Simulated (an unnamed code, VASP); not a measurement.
# Sc in two plane-wave programs, part 2 of 2

Aim: how closely do two programs agree when they are given the same cell, functional and k mesh? The cell is taken from a series of runs on this material, whose earlier steps may have relaxed, scaled, displaced or heated it; both programs get it as it stands.

VASP 6.6.1 and the unnamed code.

So far: The starting structure; VASP: zone-centre phonons, PBEsol.

### Step 3. The unnamed code: zone-centre phonons, PBEsol

Level of this step: the unnamed code beside VASP: Kohn-Sham DFT, plane waves, PBEsol (unnamed code).

The unnamed code runs on its PAW soft_1 files.

The same cell, functional, mesh and smearing now go to the unnamed code, which takes its cutoff from its data sets.

input.yaml

```yaml
crystal:
  lattice:
    - [3.2672625147, 0.0, 0.0]
    - [-1.6336312574, 2.8295323386, 0.0]
    - [0.0, 0.0, 5.0616718268]
  atoms:
    - { symbol: Sc, position: [0.3333333333, 0.6666666667, 0.25] }
    - { symbol: Sc, position: [0.6666666667, 0.3333333333, 0.75] }
kpoints:
  mp_grid: { grid: [15, 15, 8] }
hamiltonian:
  xc: pbesol
  pseudopotentials: { kind: paw, paw: { folder: soft_1 }, xc_functional: pbe }
scf:
  occupations: { method: methfessel_paxton, width: 0.2 }
output:
  eigenvalues: true
phonons:
  method: dfpt
```

On the command line:

```console
$ dft run input.yaml --threads 4 --pin off --max-ram 10240MiB --backend cpu --events-out ev --progress --plain --runs-dir out
```

Numbers of over 12 decimals in the logs are rounded to 6 here.

What it wrote:

```text
zone centre: on kpoints.mp_grid the ground state, and the responses unless they are solved on pairs of k-points, stand on 320 of the mesh's 1800 k-points, reduced under 4 symmetry operations, with k and −k counted as one. Each operation leaves every solved displacement unchanged or reverses it
Engine: dft, x86_64-unknown-linux-gnu
Pseudopotentials: kind: paw
Pseudopotential: Sc, paw, valence charge 11, recommended cutoff 420 eV (normal), soft_1/Sc.paw
Functional definition: PBEsol
  exchange = pbesol_x
  correlation = pbesol_c
Crystal: 2 atoms, lattice volume = 46.794 Å³
Basis set: ecut = 420 eV, 953 PW (Γ), exchange–correlation on 48×48×72 points (8 copies of the dense FFT grid, shifted against one another)
Bands: 15, of which v1, the nominal top of the filled ones, is band 11 counted from 1 (10 counted from 0)
Symmetry: 24 space group operations
k-points: 320 of 1800 (irreducible under 4 space group operations, time reversal used)
Non-local potential: Sc, projectors of the file, l = 0: 3, l = 1: 2, l = 2: 3, l = 3: 1
PAW form: soft (Blöchl's): semilocal exchange-correlation on the pseudo side does not see the compensation charge
PAW frozen core: Sc, regenerated for the run's functional, and the local potential with it (the file was generated under x = pbe(κ = 0.804, μ = 0.219515), c = pbe(β = 0.066725))
PAW one-centre angular grid: Sc, 590 points (default); XC on 64 Gauss nodes
Initial density: superposition of atomic densities (chi_scale 0.1, normalization cell)
Initial wavefunctions: pseudopotential atomic-orbital guess
Functional: x = pbesol(κ = 0.804, μ = 0.123457), c = pbesol(β = 0.046)
SCF iter   1: F=—  HF=-4222.884799 eV  |F-HF|=—  |Δ(HF+E_count)|=         —  Δρ=2.58e-2  dr2=3.95e-1  ethr=3.10e-3  ⟨swp⟩=3.1  Hψ=17505  notcnv=0
preconditioner: auto → none  [metal: Δε(μ)=0.002 eV  Ē_g=2.753 eV  σ=0.200 eV  W_gap=0.01  n_scr=8 (ndim 8)  ℏωp=13.3 eV  f_vac=0.000  D(μ)=3.92/eV (n_scr^D=42)  sad-step TF]
SCF iter   2: F=—  HF=-4222.788529 eV  |F-HF|=—  |Δ(HF+E_count)|=   9.63e-2  S|Δr|=    0.00e0  Δρ=1.47e-2  dr2=1.39e-1  ethr=1.80e-3  ⟨swp⟩=2.0  Hψ=8383  notcnv=0  defer=1
SCF iter   3: F=—  HF=-4222.742045 eV  |F-HF|=—  |Δ(HF+E_count)|=   4.65e-2  S|Δr|=    0.00e0  Δρ=1.08e-3  dr2=3.14e-4  ethr=6.30e-4  ⟨swp⟩=3.0  Hψ=9138  notcnv=0  defer=1
SCF iter   4: F=—  HF=-4222.742350 eV  |F-HF|=—  |Δ(HF+E_count)|=   3.05e-4  S|Δr|=    0.00e0  Δρ=6.81e-5  dr2=1.06e-6  ethr=1.43e-6  ⟨swp⟩=2.7  Hψ=8529  notcnv=0  defer=1
SCF iter   5: F=—  HF=-4222.742355 eV  |F-HF|=—  |Δ(HF+E_count)|=   5.44e-6  S|Δr|=    0.00e0  Δρ=1.73e-5  dr2=1.28e-7  ethr=4.84e-9  ⟨swp⟩=2.9  Hψ=8870  notcnv=0  defer=1
SCF iter   6: F=—  HF=-4222.742355 eV  |F-HF|=—  |Δ(HF+E_count)|=   4.61e-8  S|Δr|=    0.00e0  Δρ=1.51e-6  dr2=6.93e-10  ethr=5.83e-10  ⟨swp⟩=2.9  Hψ=8904  notcnv=0  defer=1
SCF iter   7: F=—  HF=-4222.742355 eV  |F-HF|=—  |Δ(HF+E_count)|=  1.14e-10  S|Δr|=    0.00e0  Δρ=4.41e-7  dr2=8.52e-11  ethr=3.15e-12  ⟨swp⟩=2.0  Hψ=8268  notcnv=0  defer=1
SCF iter   8: F=-4222.742355 eV  HF=-4222.742355 eV  |F-HF|=4.55e-12  |Δ(HF+E_count)|=  1.82e-11  S|Δr|=    0.00e0  Δρ=1.19e-7  dr2=6.09e-12  ethr=1.00e-12  ⟨swp⟩=3.1  Hψ=18615  notcnv=0
SCF 1 converged in 8 iterations: F = -4222.742355 eV  dr2 = 6.09e-12
  greatest PAW one-centre occupation: 0.998 electrons in one spin orbital (limit 2), on the Sc atom at site 1 (counted from 0), in its partial waves of l = 0
DFPT response loops at Γ: preconditioner auto → Kerker (q_TF=auto, 2.406 Å⁻¹) (partly filled bands, converged f_vac=0.000); β = 1.00, the filter's whole step (`scf.mixing.beta` (0.50) is not read by the response loops under this deck's `scf.mixing.preconditioner`; to damp them name `kerker` or `kerker_dos`, under which they read `scf.mixing.beta`, and type it under 1.00, their step now; both keys bind the ground state too); Broyden in place of MSR1
SCF converged after 8 iterations
Stability not checked: this state was not tested for a lower state beside it, because cold or Methfessel-Paxton smearing, or corrected tetrahedra, fill the levels in a way that the test cannot read (fill_not_monotonic; see scf.lower_state_search)
Free energy (F): -4222.742355 eV
Harris-Foulkes:  -4222.742355 eV  (|F-HF|=4.55e-12)
Internal energy: -4222.738626 eV  (E = F + TS)
E sigma→0 (E₀):  -4222.741423 eV
Entropy (-TS):   -0.003729 eV (-1.865 meV/atom)
Fermi energy:    9.612088 eV
--- Per-component energies (eV) ---
  E_band       = -325.301160
  E_kinetic    = 413.922707
  E_local      = -1653.331099  (includes V_loc(G=0)·N_el)
  E_nonlocal   = 288.753985
  E_hartree    = 590.078233
  E_xc         = -169.244926
  E_vxc        = -208.929482  (∫ρ·V_xc dr)
  E_paw        = -1934.430069  (= ΣΔE_a)
  E_vpaw       = -345.873937  (= ΣTr[D̂ρ^β])
  E_aug_tail   = 0.000080  (compensation charges beyond the density's cutoff)
  E_ewald      = -1758.745588
  E_core_change = 0.258050  (= ΣΔE_core)
  E_smearing   = -0.003729  (= −TS)
  E_closure    = -0.000000  (closes the sum)
  Σ components = -4222.742355   (vs F -4222.742355, Δ=0.00e0)
--- Band table (eV; the first three rows and the last of 320) ---
  k-point 0: bands = [... 7 lower, -17.8942, 4.3934, 7.9094, 10.3961, 11.2604, 11.2604, 11.5786, 11.7545]
  k-point 1: bands = [... 7 lower, -17.9153, 4.5054, 7.7786, 10.3249, 11.1975, 11.1975, 11.5014, 11.6805]
  k-point 2: bands = [... 7 lower, -17.9433, 4.8330, 7.3659, 10.2634, 11.1106, 11.1106, 11.2850, 11.5047]
  k-point 319: bands = [... 7 lower, -17.9925, 8.2092, 8.2092, 9.7697, 9.7697, 10.4022, 10.4022, 11.9567]
--- Phonons (Γ-DFPT): 2 representative perturbations + reference, on 320 of 1800 k-points (Σ response iterations 6) ---
  k mesh reduced under 4 symmetry operations, with k and −k counted as one. Each operation leaves every solved displacement unchanged or reverses it
  ASR residual: 6.921e-5 → 0.000e0 eV/Å²; symmetrization residual: 2.268e-10 eV/Å²
  ASR residual per site (eV/Å²): 6.92e-5 6.92e-5
  Γ frequencies (cm⁻¹): 0.00 0.00 0.00 135.81 135.81 239.06
  non-analytic LO–TO correction: not included (Born effective charges unavailable; polar crystals: no LO–TO splitting at Γ)
```

Wall time 12 s (4 threads of Intel Xeon at 2.60GHz (Ice Lake), shared host); peak memory 1.1 GiB.

### Step 4. Comparison

Known differences besides the potentials themselves: the cutoff is 420 eV in the unnamed code and 500 eV in VASP; the unnamed code makes its cores anew for this functional, VASP keeps those of its PBE data sets. Total energies have different zeros and are not compared.

Compared:

```csv
quantity,unnamed code,VASP,difference
optical mode 1 to 2 (cm⁻¹),135.8,136.6,-0.55 %
optical mode 3 (cm⁻¹),239.1,239.8,-0.32 %
```

Modes are paired by rising frequency, not by their patterns, so a pair may set unlike modes beside each other; they are those without the splitting of longitudinal modes.

### Step 5. Outcome

| Quantity | Value |
| --- | --- |
| r.m.s. difference of the optical zone-centre modes, each program's sorted by frequency (zone-centre phonons, PBEsol) | 0.76 cm⁻¹ |
| difference in optical mode 1 to 2 (zone-centre phonons, PBEsol) | -0.6 % |

The r.m.s. difference of the optical zone-centre modes, each program's sorted by frequency is 0.76 cm⁻¹ (zone-centre phonons, PBEsol). Among the rows given in per cent, the largest difference of the zone-centre phonons, PBEsol pair is in optical mode 1 to 2, -0.6 %. How closely two codes agree says nothing of how well the functional describes the real material.

[Lines on the potential files, build, host, timing and source positions are cut from VASP's logs without a mark.]

[Logs are printed without paths, hosts, clocks, repeated set-up lines and the standing remarks that a program may print on its own settings, such as how far it seeks lower states.]

[Hosts, paths, dates, database ids (printed as entryN), source tags and the programs' standing remarks are cut or masked in the printed files.]

[VASP runs that did not converge can be left out without a line of their own.]
